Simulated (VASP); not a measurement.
# Co3O4 with r2SCAN: from relaxation to properties, part 2 of 8

How well does r2SCAN reproduce what experiment finds for Co3O4? The cell is relaxed first, and properties follow on it. Left out of this account: 1 further run (core levels: core levels are not valid at this level). The start is a cell from a database of measured crystal structures.

VASP 6.6.1; r2SCAN, spin-polarised from a ferromagnetic start; plane waves and PAW (Co, O).

So far: Set-up; Relaxing cell and atoms (r2SCAN).

### Step 2. Relaxing cell and atoms (r2SCAN) (continued)

Parts of OUTCAR (step 2):

```text
ion  position               nearest neighbor table
   1  0.750  0.750  0.750-   7 1.93   9 1.93  11 1.93  13 1.93
   2  0.500  0.500  0.500-  12 1.93  10 1.93   8 1.93  14 1.93
   3  0.125  0.125  0.125-   8 1.92   9 1.92  10 1.92  11 1.92  13 1.92  14 1.92   4 2.86   5 2.86
                             6 2.86   5 2.86   6 2.86   4 2.86
   4  0.625  0.125  0.125-   9 1.92  10 1.92  13 1.92  14 1.92   7 1.92  12 1.92   3 2.86   5 2.86
                             6 2.86   3 2.86   5 2.86   6 2.86
   5  0.125  0.125  0.625-   8 1.92  10 1.92  11 1.92  13 1.92  12 1.92   7 1.92   3 2.86   3 2.86
                             4 2.86   6 2.86   6 2.86   4 2.86
   6  0.125  0.625  0.125-   8 1.92   9 1.92  11 1.92  14 1.92  12 1.92   7 1.92   3 2.86   5 2.86
                             3 2.86   4 2.86   5 2.86   4 2.86
   7  0.888  0.888  0.888-   4 1.92   5 1.92   6 1.92   1 1.93
   8  0.915  0.362  0.362-   5 1.92   6 1.92   3 1.92   2 1.93
   9  0.888  0.888  0.335-   4 1.92   6 1.92   3 1.92   1 1.93
  10  0.362  0.915  0.362-   4 1.92   5 1.92   3 1.92   2 1.93
  11  0.335  0.888  0.888-   5 1.92   6 1.92   3 1.92   1 1.93
  12  0.362  0.362  0.362-   4 1.92   5 1.92   6 1.92   2 1.93
  13  0.888  0.335  0.888-   4 1.92   5 1.92   3 1.92   1 1.93
  14  0.362  0.362  0.915-   4 1.92   6 1.92   3 1.92   2 1.93

  LATTYP: Found a face centered cubic cell.
 ALAT       =     8.0837000000

 Subroutine GETGRP returns: Found 48 space group operations
 (whereof 24 operations were pure point group operations)

The static configuration has the point symmetry T_d .
 The point group associated with its full space group is O_h .

 Found      8 irreducible k-points:

   k-points           NKPTS =      8   k-points in BZ     NKDIM =      8   number of bands    NBANDS=     79

   dimension x,y,z NGX =    48 NGY =   48 NGZ =   48
   dimension x,y,z NGXF=    96 NGYF=   96 NGZF=   96

   ENCUT  =  520.0 eV  38.22 Ry    6.18 a.u.  10.63 10.63 10.63*2*pi/ulx,y,z

   NELECT =     102.0000    total number of electrons

 k-points in reciprocal lattice and weights: Automatic mesh
   0.00000000  0.00000000  0.00000000       0.016
   0.25000000  0.00000000  0.00000000       0.125
   0.50000000  0.00000000  0.00000000       0.062
   0.25000000  0.25000000  0.00000000       0.094
   0.50000000  0.25000000  0.00000000       0.375
  -0.25000000  0.25000000  0.00000000       0.188
   0.50000000  0.50000000  0.00000000       0.047
  -0.25000000  0.50000000  0.25000000       0.094

 average (electrostatic) potential at core
       1 -86.6685       2 -86.6685       3 -86.6483       4 -86.6483       5 -86.6483
       6 -86.6483       7 -72.8180       8 -72.8180       9 -72.8180      10 -72.8180
      11 -72.8180      12 -72.8180      13 -72.8180      14 -72.8180

 E-fermi :   6.7916

 spin component 1
 k-point     1 :       0.0000    0.0000    0.0000
  band No.  band energies     occupation
    ...
     50       5.7190      1.00000
     51       5.7190      1.00000
     52       5.8534      1.00000
     53       5.8534      1.00000
     54       5.8534      1.00000
     55       8.8796      0.00000
     56       8.8797      0.00000
     57       8.8797      0.00000
     58       9.0168      0.00000
     59       9.0168      0.00000
    ...

 k-point     2 :       0.2500    0.0000    0.0000
  band No.  band energies     occupation
    ...
     50       5.7645      1.00000
     51       5.8574      1.00000
     52       5.9887      1.00000
     53       5.9887      1.00000
     54       6.1234      1.00000
     55       8.6712      0.00000
     56       8.7650      0.00000
     57       8.7650      0.00000
     58       8.8366      0.00000
     59       8.8366      0.00000
    ...

 k-point     3 :       0.5000    0.0000    0.0000
  band No.  band energies     occupation
    ...
     50       5.9415      1.00000
     51       5.9442      1.00000
     52       6.0438      1.00000
     53       6.0438      1.00000
     54       6.1993      1.00000
     55       8.4632      0.00000
     56       8.6296      0.00000
     57       8.6296      0.00000
     58       8.6383      0.00000
     59       8.6383      0.00000
    ...

 k-point     4 :       0.2500    0.2500    0.0000
  band No.  band energies     occupation
    ...
     50       5.7991      1.00000
     51       5.8238      1.00000
     52       5.9621      1.00000
     53       6.2127      1.00000
     54       6.2127      1.00000
     55       8.3557      0.00000
     56       8.6823      0.00000
     57       8.6823      0.00000
     58       8.7285      0.00000
     59       8.8861      0.00000
    ...

 k-point     5 :       0.5000    0.2500    0.0000
  band No.  band energies     occupation
    ...
     50       5.9933      1.00000
     51       6.0404      1.00000
     52       6.1188      1.00000
     53       6.2274      1.00000
     54       6.3124      1.00000
     55       8.2130      0.00000
     56       8.4058      0.00000
     57       8.4920      0.00000
     58       8.5700      0.00000
     59       8.7156      0.00000
    ...

 k-point     6 :      -0.2500    0.2500    0.0000
  band No.  band energies     occupation
    ...
     50       5.9202      1.00000
     51       5.9405      1.00000
     52       6.0146      1.00000
     53       6.1374      1.00000
     54       6.2965      1.00000
     55       8.4795      0.00000
     56       8.5774      0.00000
     57       8.6337      0.00000
     58       8.6607      0.00000
     59       8.6724      0.00000
    ...

  Total        0.0349283      0.0349283      0.0349283      0.0000000      0.0000000     -0.0000000
  in kB        0.4293388      0.4293388      0.4293388      0.0000000      0.0000000     -0.0000000
  external PRESSURE =       0.4293388 kB  Pullay stress =       0.0000000 kB

  energy-cutoff  :      520.00
  volume of cell :      130.34
      direct lattice vectors                 reciprocal lattice vectors
    -0.000000000  4.024259291  4.024259291    -0.124246467  0.124246467  0.124246467
     4.024259291  0.000000000  4.024259291     0.124246467 -0.124246467  0.124246467
     4.024259291  4.024259291  0.000000000     0.124246467  0.124246467 -0.124246467

 POSITION                                       TOTAL-FORCE (eV/Angst)
 -----------------------------------------------------------------------------------
      6.03639      6.03639      6.03639         0.000000      0.000000      0.000000
      4.02426      4.02426      4.02426         0.000000      0.000000      0.000000
      1.00606      1.00606      1.00606         0.000000      0.000000      0.000000
      1.00606      3.01819      3.01819         0.000000      0.000000      0.000000
      3.01819      3.01819      1.00606         0.000000      0.000000      0.000000
      3.01819      1.00606      3.01819         0.000000      0.000000      0.000000
      7.14746      7.14746      7.14746         0.005198      0.005198      0.005198
      2.91319      5.13533      5.13533        -0.005198      0.005198      0.005198
      4.92532      4.92532      7.14746        -0.005198     -0.005198      0.005198
      5.13533      2.91319      5.13533         0.005198     -0.005198      0.005198
      7.14746      4.92532      4.92532         0.005198     -0.005198     -0.005198
      2.91319      2.91319      2.91319        -0.005198     -0.005198     -0.005198
      4.92532      7.14746      4.92532        -0.005198      0.005198     -0.005198
      5.13533      5.13533      2.91319         0.005198      0.005198     -0.005198
 -----------------------------------------------------------------------------------
    total drift:                                0.000000      0.000000      0.000000

  FREE ENERGIE OF THE ION-ELECTRON SYSTEM (eV)
  ---------------------------------------------------
  free  energy   TOTEN  =      -146.3191173848 eV

  energy  without entropy=     -146.3191173848  energy(sigma->0) =     -146.31911738

 reached required accuracy - stopping structural energy minimisation

 total charge
# of ion       s       p       d       tot
------------------------------------------
    1        0.372   0.482   7.129   7.983
    2        0.372   0.482   7.129   7.983
    3        0.431   0.666   7.274   8.371
    4        0.431   0.666   7.274   8.371
    5        0.431   0.666   7.274   8.371
    6        0.431   0.666   7.274   8.371
    7        1.562   3.498   0.000   5.060
    8        1.562   3.498   0.000   5.060
    9        1.562   3.498   0.000   5.060
   10        1.562   3.498   0.000   5.060
   11        1.562   3.498   0.000   5.060
   12        1.562   3.498   0.000   5.060
   13        1.562   3.498   0.000   5.060
   14        1.562   3.498   0.000   5.060
--------------------------------------------------
tot         14.963  31.610  43.352  89.926

 magnetization (x)
# of ion       s       p       d       tot
------------------------------------------
    1        0.020   0.067   2.466   2.553
    2        0.020   0.067   2.466   2.553
    3        0.004   0.007   0.054   0.064
    4        0.004   0.007   0.054   0.064
    5        0.004   0.007   0.054   0.064
    6        0.004   0.007   0.054   0.064
    7        0.006   0.051   0.000   0.057
    8        0.006   0.051   0.000   0.057
    9        0.006   0.051   0.000   0.057
   10        0.006   0.051   0.000   0.057
   11        0.006   0.051   0.000   0.057
   12        0.006   0.051   0.000   0.057
   13        0.006   0.051   0.000   0.057
   14        0.006   0.051   0.000   0.057
--------------------------------------------------
tot          0.104   0.564   5.149   5.817

[... 6 further parts left out ...]
```

CONTCAR:

```
Co3O4
   1.00000000000000
    -0.0000000000000000    4.0242592906109085    4.0242592906109085
     4.0242592906109085    0.0000000000000000    4.0242592906109085
     4.0242592906109085    4.0242592906109085    0.0000000000000000
  Co              O
     6     8
Direct
     0.7500000000000000    0.7500000000000000    0.7500000000000000
     0.5000000000000000    0.5000000000000000    0.5000000000000000
     0.1250000000000000    0.1250000000000000    0.1250000000000000
     0.6250000000000000    0.1250000000000000    0.1250000000000000
     0.1250000000000000    0.1250000000000000    0.6250000000000000
     0.1250000000000000    0.6250000000000000    0.1250000000000000
     0.8880465386483979    0.8880465386483979    0.8880465386483979
     0.9141396159452009    0.3619534613516020    0.3619534613516020
     0.8880465386483979    0.8880465386483979    0.3358603840547991
     0.3619534613516020    0.9141396159452009    0.3619534613516020
     0.3358603840547991    0.8880465386483979    0.8880465386483979
     0.3619534613516020    0.3619534613516020    0.3619534613516020
     0.8880465386483979    0.3358603840547991    0.8880465386483979
     0.3619534613516020    0.3619534613516020    0.9141396159452009
```

The magnetic state follows from one typed start and may not be the lowest. Experiment finds antiferromagnetic order in this phase (below 30 K, arxiv:0811.1386), so this ferromagnetic run describes another state. The gap is read on the k-mesh alone, so it is an upper bound where the band edges lie off the mesh. The PAW data sets were made with PBE, which is usual practice but a small mismatch for other functionals. The run keeps the 48 symmetry operations of its start, so it cannot find a distortion of lower symmetry.

Step by step:

| step | energy less that of the first step (eV) | largest force (eV/Å) | pressure (GPa) | volume (Å³) |
| --- | --- | --- | --- | --- |
| 1 | 0.0000 | 0.0201 | -2.95 | 132.06 |
| 2 | 0.0028 | 0.1491 | 3.34 | 128.77 |
| 3 | -0.0148 | 0.0594 | -0.04 | 130.47 |
| 4 | -0.0148 | 0.0611 | 0.04 | 130.44 |
| 5 | -0.0153 | 0.0090 | 0.04 | 130.34 |

| conventional cell, symmetrised | before | after | change |
| --- | --- | --- | --- |
| a (Å) | 8.084 | 8.049 | -0.4 % |
| b (Å) | 8.084 | 8.049 | -0.4 % |
| c (Å) | 8.084 | 8.049 | -0.4 % |
| volume (Å³/atom) | 9.43 | 9.31 | -1.3 % |

Final coordinates:

```xyz
14
Lattice="0.0000 4.0243 4.0243 4.0243 0.0000 4.0243 4.0243 4.0243 0.0000" Properties=species:S:1:pos:R:3 pbc="T T T"
Co    6.0364    6.0364    6.0364
Co    4.0243    4.0243    4.0243
Co    1.0061    1.0061    1.0061
Co    1.0061    3.0182    3.0182
Co    3.0182    3.0182    1.0061
Co    3.0182    1.0061    3.0182
O     7.1475    7.1475    7.1475
O     2.9132    5.1353    5.1353
O     4.9253    4.9253    7.1475
O     5.1353    2.9132    5.1353
O     7.1475    4.9253    4.9253
O     2.9132    2.9132    2.9132
O     4.9253    7.1475    4.9253
O     5.1353    5.1353    2.9132
```

This step gave:

```
electrons                                         : 102
bands                                             : 79
irreducible k-points                              : 8
symmetry operations                               : 48
free energy (TOTEN)                               : -146.3191 eV
Fermi energy                                      : 6.792 eV
pressure                                          : 0.04293 GPa
moment of the cell, from the last line of the log : 6 μB
metallic                                          : no
valence top at k                                  : 0.5, 0.25, 0
conduction bottom at k                            : 0.5, 0.5, 0
least direct gap at k                             : 0.5, 0.5, 0
SCF cycles over all ionic steps                   : 59
gap on the k-mesh                                 : 1.134 eV
least direct gap on the k-mesh                    : 1.199 eV
```

Spin moment in the PAW sphere by atom:

| atom | spin moment in the PAW sphere (μB) |
| --- | --- |
| Co1 | 2.55 |
| Co2 | 2.55 |
| Co3 | 0.06 |
| Co4 | 0.06 |
| Co5 | 0.06 |
| Co6 | 0.06 |
| O7 | 0.06 |
| O8 | 0.06 |
| O9 | 0.06 |
| O10 | 0.06 |
| O11 | 0.06 |
| O12 | 0.06 |
| O13 | 0.06 |
| O14 | 0.06 |

It ends with a largest force of 0.009 eV/Å and a pressure of 0.04 GPa. The volume lies -1.3 % from that of the database's start, which holds the thermal and zero-point expansion of its experiment.

Wall times in the study that this comes from, which may hold more runs than are used here (VASP, r2SCAN, spin-polarised, Co3O4, 14 atoms, cutoff 520 eV), all on 8 MPI ranks of Intel Xeon 6975P-C (Granite Rapids), shared host:

| run | k-mesh | runs | wall time |
| --- | --- | --- | --- |
| cell relaxation | 4×4×4 | 2 | 2.2 to 5.3 min each |
| SCF | 4×4×4 | 1 | 1.7 min |
| SCF and bands | 4×4×4 | 1 | 7.9 min |
| SCF and DOS | 6×6×6 | 1 | 2.8 min |
| finite displacements | 4×4×4 | 1 | 17 min |

[end of part 2 of 8]

[Lines on the potential files, build, host, timing and source positions are cut from VASP's logs without a mark.]

[Logs are printed without paths, hosts, clocks, repeated set-up lines and the standing remarks that a program may print on its own settings, such as how far it seeks lower states.]

[Hosts, paths, dates, database ids (printed as entryN), source tags and the programs' standing remarks are cut or masked in the printed files.]

[A measured line is paired with the nearest computed mode of its activity, which favours agreement.]

[In band tables of VASP the shares of atoms and orbitals are scaled to a sum of 1 inside the atoms' spheres.]
